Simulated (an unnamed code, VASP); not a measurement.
# TaS2 in two plane-wave programs, part 2 of 2

Wanted: the spread between two codes on one cell, functional and k mesh. Of the first pair: The structure shown is the start of the unnamed-code relaxation below; VASP solves that cell, so the two are compared at the walk's first step.

VASP 6.6.1 and the unnamed code.

So far: Set-up; the unnamed code: relaxation, PBEsol with D3(BJ).

## (3) VASP: single point, PBEsol with D3(BJ), start cell, pair 1

Level of this step: PBEsol with D3(BJ), zero-moment start; plane waves and PAW (S, Ta_pv) (VASP).

The same cell, functional, mesh and smearing now go to VASP, with its own data sets.

Lines of VASP's logs that name or quote its potential files are left out.

Input file INCAR:

```
SYSTEM = TaS2
PREC = Accurate
ENCUT = 400
EDIFF = 1E-06
NELM = 200
ISMEAR = -1
SIGMA = 0.05
LREAL = .FALSE.
ALGO = Normal
GGA = PS
IVDW = 12
NBANDS = 19
ISPIN = 2
MAGMOM = -0 -0 0
LASPH = .TRUE.
LMAXMIX = 4
LORBIT = 11
LWAVE = .FALSE.
LCHARG = .FALSE.
ISIF = 2
GGA_COMPAT = .FALSE.
```

Input file POSCAR:

```
TaS2
1.0
    3.3818120000      0.0000000000      0.0000000000
   -1.6909060000      2.9287360000      0.0000000000
    0.0000000000      0.0000000000     18.0302740000
S Ta
2 1
Direct
    0.6666666667      0.3333333333      0.5840329437
    0.3333333333      0.6666666667      0.4159670563
    0.0000000000      0.0000000000      0.4999697731
```

Input file KPOINTS:

```
Automatic mesh
0
Gamma
12 12 1
0 0 0
```

Potentials, in the order of the species: S and Ta_pv (PBE family, release 64).

Command:

```
$ mpirun -np 1 vasp_std
```

Numbers of over 12 decimals in the logs are rounded to 6 here.

Output:

```text
[banner, memory and clock lines left out]
running    1 mpi-ranks, on    1 nodes
 distrk:  each k-point on    1 cores,    1 groups
 distr:  one band on    1 cores,    1 groups

 POSCAR found type information on POSCAR S Ta
 POSCAR found :  2 types and       3 ions
|                                                                             |
|               ----> ADVICE to this user running VASP <----                  |
|                                                                             |
|     You enforced a specific xc type in the INCAR file but a different       |
|     [... a line on the potential file left out ...]
|     I HOPE YOU KNOW WHAT YOU ARE DOING!                                     |
|                                                                             |

 LDA part: xc-table for (Slater+PW92), standard interpolation
 POSCAR, INCAR and KPOINTS ok, starting setup
 FFT: planning ... GRIDC
 FFT: planning ... GRID_SOFT
 FFT: planning ... GRID
 WAVECAR not read
 entering main loop
       N       E                     dE             d eps       ncg     rms          rms(c)
DAV:   1     0.111239387493E+03    0.11124E+03   -0.95908E+03  1748   0.754E+02
DAV:   2    -0.155013370055E+02   -0.12674E+03   -0.12454E+03  1841   0.186E+02
DAV:   3    -0.258904759110E+02   -0.10389E+02   -0.10313E+02  1993   0.518E+01
DAV:   4    -0.260696956227E+02   -0.17922E+00   -0.17877E+00  2045   0.757E+00
DAV:   5    -0.260745065292E+02   -0.48109E-02   -0.48101E-02  2009   0.119E+00    0.195E+01
DAV:   6    -0.246532324293E+02    0.14213E+01   -0.56585E+00  1688   0.137E+01    0.983E+00
DAV:   7    -0.245275231792E+02    0.12571E+00   -0.86242E-01  1736   0.488E+00    0.307E+00
DAV:   8    -0.245079063290E+02    0.19617E-01   -0.16201E-01  1902   0.225E+00    0.919E-01
DAV:   9    -0.245051518194E+02    0.27545E-02   -0.81580E-03  2047   0.565E-01    0.463E-01
DAV:  10    -0.245037732791E+02    0.13785E-02   -0.67176E-03  1879   0.469E-01    0.723E-02
DAV:  11    -0.245036755275E+02    0.97752E-04   -0.66736E-04  1810   0.150E-01    0.707E-02
DAV:  12    -0.245036398153E+02    0.35712E-04   -0.57224E-05  2004   0.429E-02    0.346E-02
DAV:  13    -0.245035864915E+02    0.53324E-04   -0.28571E-04  1940   0.724E-02    0.305E-02
DAV:  14    -0.245036519773E+02   -0.65486E-04   -0.42850E-05  1872   0.388E-02    0.120E-02
DAV:  15    -0.245037900562E+02   -0.13808E-03   -0.40976E-05  1787   0.274E-02    0.128E-02
DAV:  16    -0.245038088722E+02   -0.18816E-04   -0.44578E-06  1880   0.900E-03    0.900E-03
DAV:  17    -0.245038296202E+02   -0.20748E-04   -0.73957E-06  1866   0.890E-03    0.565E-03
DAV:  18    -0.245038514937E+02   -0.21873E-04   -0.12831E-06  1652   0.526E-03    0.764E-03
DAV:  19    -0.245038766226E+02   -0.25129E-04   -0.61772E-07  1499   0.270E-03    0.367E-03
DAV:  20    -0.245039060335E+02   -0.29411E-04   -0.14378E-06  1646   0.433E-03    0.299E-03
DAV:  21    -0.245039165563E+02   -0.10523E-04   -0.42954E-07  1652   0.203E-03    0.869E-04
DAV:  22    -0.245039197435E+02   -0.31872E-05   -0.10799E-07  1598   0.869E-04    0.331E-04
DAV:  23    -0.245039206772E+02   -0.93378E-06   -0.21879E-08  1521   0.398E-04
   1 F= -.25179163E+02 E0= -.25172502E+02  d E =-.133219E-01  mag=     0.0000
```

OUTCAR, selected parts (step 3):

```text
ion  position               nearest neighbor table
   1  0.667  0.333  0.584-   3 2.47   3 2.47   3 2.47
   2  0.333  0.667  0.416-   3 2.47   3 2.47   3 2.47
   3  0.000  0.000  0.500-   2 2.47   2 2.47   2 2.47   1 2.47   1 2.47   1 2.47

  LATTYP: Found a hexagonal cell.
 ALAT       =     3.3818120000
 C/A-ratio  =     5.3315423802

 Subroutine GETGRP returns: Found  6 space group operations
 (whereof  6 operations were pure point group operations)

The static configuration has the point symmetry C_3v.

 Found     19 irreducible k-points:

   k-points           NKPTS =     19   k-points in BZ     NKDIM =     19   number of bands    NBANDS=     19

   dimension x,y,z NGX =    24 NGY =   24 NGZ =  120
   dimension x,y,z NGXF=    48 NGYF=   48 NGZF=  240

   ENCUT  =  400.0 eV  29.40 Ry    5.42 a.u.   5.51  5.51 29.40*2*pi/ulx,y,z

   NELECT =      23.0000    total number of electrons

 k-points in reciprocal lattice and weights: Automatic mesh
   0.00000000  0.00000000  0.00000000       0.007
   0.08333333  0.00000000  0.00000000       0.042
   0.16666667 -0.00000000  0.00000000       0.042
   0.25000000 -0.00000000  0.00000000       0.042
   0.33333333 -0.00000000  0.00000000       0.042
   0.41666667 -0.00000000  0.00000000       0.042
   0.50000000 -0.00000000  0.00000000       0.021
   0.08333333  0.08333333  0.00000000       0.042
   0.16666667  0.08333333  0.00000000       0.083
[...]
0.33333333  0.25000000  0.00000000       0.083
   0.33333333  0.33333333  0.00000000       0.014

 average (electrostatic) potential at core
       1 -93.5286       2 -93.5303       3 -45.1274

 E-fermi :  -1.6518

 spin component 1
 k-point     1 :       0.0000    0.0000    0.0000
  band No.  band energies     occupation
    ...
      7      -5.6032      1.00000
      8      -5.6032      1.00000
      9      -4.2425      1.00000
     10      -2.4546      1.00000
     11      -2.4546      1.00000
     12      -1.6153      0.32521
     13      -1.6153      0.32519
     14      -1.2128      0.00015
     15       2.3599      0.00000
     16       2.3599      0.00000
    ...

 k-point     2 :       0.0833    0.0000    0.0000
  band No.  band energies     occupation
    ...
      7      -5.9099      1.00000
      8      -5.5503      1.00000
      9      -3.9830      1.00000
     10      -3.2593      1.00000
     11      -2.8670      1.00000
     12      -1.5449      0.10544
     13      -1.1733      0.00007
     14      -0.9232      0.00000
     15       1.9937      0.00000
     16       2.3213      0.00000
    ...

 k-point     3 :       0.1667   -0.0000    0.0000
  band No.  band energies     occupation
    ...
      8      -5.4330      1.00000
      9      -4.5657      1.00000
     10      -3.6801      1.00000
     11      -3.3972      1.00000
     12      -1.7930      0.94392
     13      -0.5637      0.00000
     14      -0.4401      0.00000
     15       1.6214      0.00000
     16       2.3034      0.00000
     17       3.4605      0.00000
    ...

 k-point     4 :       0.2500   -0.0000    0.0000
  band No.  band energies     occupation
    ...
      8      -5.7896      1.00000
      9      -5.3673      1.00000
     10      -3.7535      1.00000
     11      -3.7107      1.00000
     12      -2.1889      0.99998
     13      -0.0923      0.00000
     14      -0.0015      0.00000
     15       1.8479      0.00000
     16       2.4318      0.00000
     17       4.0857      0.00000
    ...

 k-point     5 :       0.3333   -0.0000    0.0000
  band No.  band energies     occupation
    ...
      8      -6.0588      1.00000
      9      -5.4330      1.00000
     10      -4.1783      1.00000
     11      -3.7653      1.00000
     12      -2.5063      1.00000
     13       0.2661      0.00000
     14       0.4568      0.00000
     15       2.6112      0.00000
     16       2.6563      0.00000
     17       4.0786      0.00000
    ...

 k-point     6 :       0.4167   -0.0000    0.0000
  band No.  band energies     occupation
    ...
      8      -5.8400      1.00000
      9      -5.5433      1.00000
     10      -4.4970      1.00000
     11      -3.7085      1.00000
     12      -2.6786      1.00000
     13       0.5595      0.00000
     14       0.9461      0.00000
     15       2.8394      0.00000
     16       3.1780      0.00000
     17       3.6782      0.00000
    ...

 Edisp (eV)   -0.67524

  Total      -1.96526    -1.96526    -0.41969     0.00000     0.00000     0.00000
  in kB     -17.63190   -17.63191    -3.76533     0.00000     0.00000     0.00000
  external pressure =      -13.01 kB  Pullay stress =        0.00 kB

  energy-cutoff  :      400.00
  volume of cell :      178.58
      direct lattice vectors                 reciprocal lattice vectors
     3.381812000  0.000000000  0.000000000     0.295699465  0.170722114  0.000000000
    -1.690906000  2.928736000  0.000000000     0.000000000  0.341444227  0.000000000
     0.000000000  0.000000000 18.030274000     0.000000000  0.000000000  0.055462274

 POSITION                                       TOTAL-FORCE (eV/Angst)
 -----------------------------------------------------------------------------------
      1.69091      0.97625     10.53027         0.000000      0.000000     -0.134046
     -0.00000      1.95249      7.50000        -0.000000      0.000000      0.121288
      0.00000      0.00000      9.01459        -0.000000      0.000000      0.012758
 -----------------------------------------------------------------------------------
    total drift:                               -0.000000      0.000000     -0.000046

  FREE ENERGIE OF THE ION-ELECTRON SYSTEM (eV)
  ---------------------------------------------------
  free  energy   TOTEN  =       -25.1791625632 eV

  energy  without entropy=      -25.1658406178  energy(sigma->0) =      -25.17250159

 total charge
# of ion       s       p       d       tot
------------------------------------------
    1        1.347   2.359   0.000   3.707
    2        1.347   2.360   0.000   3.707
    3        0.308   6.214   2.270   8.791
--------------------------------------------------
tot          3.003  10.933   2.270  16.205

 magnetization (x)
# of ion       s       p       d       tot
------------------------------------------
    1        0.000   0.000   0.000   0.000
    2        0.000   0.000   0.000   0.000
    3       -0.000   0.000  -0.000  -0.000
--------------------------------------------------
tot          0.000   0.000  -0.000   0.000

[... 1 further part left out ...]
```

This run allows spin, but its moments start at zero, where symmetry between the spins tends to hold them. Its electron count is odd, so without a moment it is a metal by construction. The PAW data sets were made with PBE, which is usual practice but a small mismatch for other functionals.

## (4) Side by side

Known differences besides the potentials themselves: the data sets hold 25 valence electrons in the unnamed code (on its default PAW (the set named soft_2) files) and 23 in VASP; the cutoff is 420 eV in the unnamed code and 400 eV in VASP; the unnamed code makes its cores anew for this functional, VASP keeps those of its PBE data sets. Total energies have different zeros and are not compared.

Forces (eV/Å; atoms numbered as in POSCAR):

| atom | unnamed code x, y, z | VASP x, y, z |
| --- | --- | --- |
| S1 | 0.000, 0.000, -0.157 | 0.000, 0.000, -0.134 |
| S2 | 0.000, 0.000, 0.144 | 0.000, 0.000, 0.121 |
| Ta3 | 0.000, 0.000, 0.013 | 0.000, 0.000, 0.013 |

The forces differ by 11 meV/Å r.m.s., which is 17.8 % of the r.m.s. force of 0.060 eV/Å (both taken over all components). Moments aren't recorded for both runs of this pair, so they may hold unlike magnetic states. Where the cell holds vacuum, a pressure given here is an average over it and none of the material.

## (5) the unnamed code: relaxation, PBEsol with D3(BJ)

This run makes the geometry at which the two programs are then compared.

The structure compared here is the end of the unnamed-code relaxation.

This is the run of step 2 again, met here at its other cell.

## (6) VASP: single point, PBEsol with D3(BJ), cell relaxed in part, pair 2

The same cell, functional, mesh and smearing now go to VASP, with its own data sets.

Changes to INCAR since step 3:

```diff
@@ -2,3 +2,3 @@
 PREC = Accurate
-ENCUT = 400
+ENCUT = 500
 EDIFF = 1E-06
```

Input file POSCAR:

```
TaS2
1.0
    3.3041279983     -0.0000000003      0.0000000000
   -1.6520639989      2.8614587841      0.0000000000
    0.0000000000      0.0000000000     18.0302741349
S Ta
2 1
Direct
    0.6666666667      0.3333333333      0.5853098050
    0.3333333333      0.6666666667      0.4146901950
    0.0000000000      0.0000000000      0.5000000000
```

KPOINTS is that of step 3.

Command:

```
$ mpirun -np 1 vasp_std
```

Output:

```text
[banner, memory and clock lines left out]
running    1 mpi-ranks, on    1 nodes
[...]
[... a notice as in an earlier step ...]

 LDA part: xc-table for (Slater+PW92), standard interpolation
 POSCAR, INCAR and KPOINTS ok, starting setup
[...]
entering main loop
       N       E                     dE             d eps       ncg     rms          rms(c)
DAV:   1     0.125336513350E+03    0.12534E+03   -0.10548E+04  1748   0.903E+02
DAV:   2    -0.139493301694E+02   -0.13929E+03   -0.13578E+03  1880   0.200E+02
DAV:   3    -0.257535220981E+02   -0.11804E+02   -0.11692E+02  1937   0.558E+01
DAV:   4    -0.259722221170E+02   -0.21870E+00   -0.21828E+00  2081   0.853E+00
[...]
DAV:  22    -0.245173844285E+02   -0.36957E-05   -0.14490E-07  1584   0.104E-03    0.357E-04
DAV:  23    -0.245173854994E+02   -0.10708E-05   -0.35519E-08  1516   0.516E-04    0.917E-05
DAV:  24    -0.245173858246E+02   -0.32523E-06   -0.91540E-09  1441   0.226E-04
   1 F= -.25223555E+02 E0= -.25217324E+02  d E =-.124622E-01  mag=     0.0000
```

OUTCAR, selected parts (step 6):

```text
 Edisp (eV)   -0.70617

  Total      -0.01759    -0.01759     0.10897     0.00000     0.00000    -0.00000
  in kB      -0.16530    -0.16530     1.02418     0.00000     0.00000    -0.00000
  external pressure =        0.23 kB  Pullay stress =        0.00 kB

 POSITION                                       TOTAL-FORCE (eV/Angst)
 -----------------------------------------------------------------------------------
      1.65206      0.95382     10.55330         0.000000      0.000000      0.046912
      0.00000      1.90764      7.47698        -0.000000     -0.000000     -0.046912
      0.00000      0.00000      9.01514        -0.000000      0.000000      0.000000
 -----------------------------------------------------------------------------------
    total drift:                               -0.000000      0.000000     -0.000000

  FREE ENERGIE OF THE ION-ELECTRON SYSTEM (eV)
  ---------------------------------------------------
  free  energy   TOTEN  =       -25.2235553987 eV

  energy  without entropy=      -25.2110932143  energy(sigma->0) =      -25.21732431

 magnetization (x)
# of ion       s       p       d       tot
------------------------------------------
    1       -0.000  -0.000   0.000  -0.000
    2       -0.000  -0.000   0.000  -0.000
    3        0.000   0.000   0.000   0.000
--------------------------------------------------
tot         -0.000  -0.000   0.000  -0.000

[... 1 part as in an earlier step ...]

[... 2 further parts left out ...]
[key lines of the parts left out:]
E-fermi :  -1.4963
```

## (7) Side by side

What differs besides the data sets and the points named for the pairs above, as far as they apply: the data sets hold 25 valence electrons in the unnamed code (on its default PAW (the set named soft_2) files) and 23 in VASP; the cutoff is 420 eV in the unnamed code and 500 eV in VASP; the unnamed code's pressure holds a Pulay correction, VASP's none. Total energies have different zeros and are not compared.

The two programs side by side:

| quantity | unnamed code | VASP | difference |
| --- | --- | --- | --- |
| pressure (GPa) | -0.01 | 0.02 | -0.03 |

Forces (eV/Å; atoms numbered as in POSCAR):

| atom | unnamed code x, y, z | VASP x, y, z |
| --- | --- | --- |
| S1 | 0.000, 0.000, 0.024 | 0.000, 0.000, 0.047 |
| S2 | 0.000, 0.000, -0.024 | 0.000, 0.000, -0.047 |
| Ta3 | 0.000, 0.000, 0.001 | 0.000, 0.000, 0.000 |

The forces differ by 11 meV/Å r.m.s., which is 49.3 % of the r.m.s. force of 0.022 eV/Å (both taken over all components). Where the cell holds vacuum, a pressure given here is an average over it and none of the material.

## (8) Outcome

| Item | Value |
| --- | --- |
| r.m.s. force difference (single point, PBEsol with D3(BJ), start cell, pair 1) | 11 meV/Å |
| difference in pressure (single point, PBEsol with D3(BJ), cell relaxed in part, pair 2) | -0.032 GPa |
| r.m.s. force difference (single point, PBEsol with D3(BJ), cell relaxed in part, pair 2) | 11 meV/Å |

In words: The r.m.s. force difference is 11 meV/Å (single point, PBEsol with D3(BJ), cell relaxed in part, pair 2), within the 12 meV/Å picked in this series as the mark of a large difference. The data sets hold unlike numbers of valence electrons (25 in the unnamed code and 23 in VASP), so part of the differences may come from the potentials. Such differences can come from data sets, numerical settings and the points named under the comparisons, not from the functional's error against experiment.

[Lines on the potential files, build, host, timing and source positions are cut from VASP's logs without a mark.]

[Logs are printed without paths, hosts, clocks, repeated set-up lines and the standing remarks that a program may print on its own settings, such as how far it seeks lower states.]

[Hosts, paths, dates, database ids (printed as entryN), source tags and the programs' standing remarks are cut or masked in the printed files.]

[VASP runs that did not converge can be left out without a line of their own.]
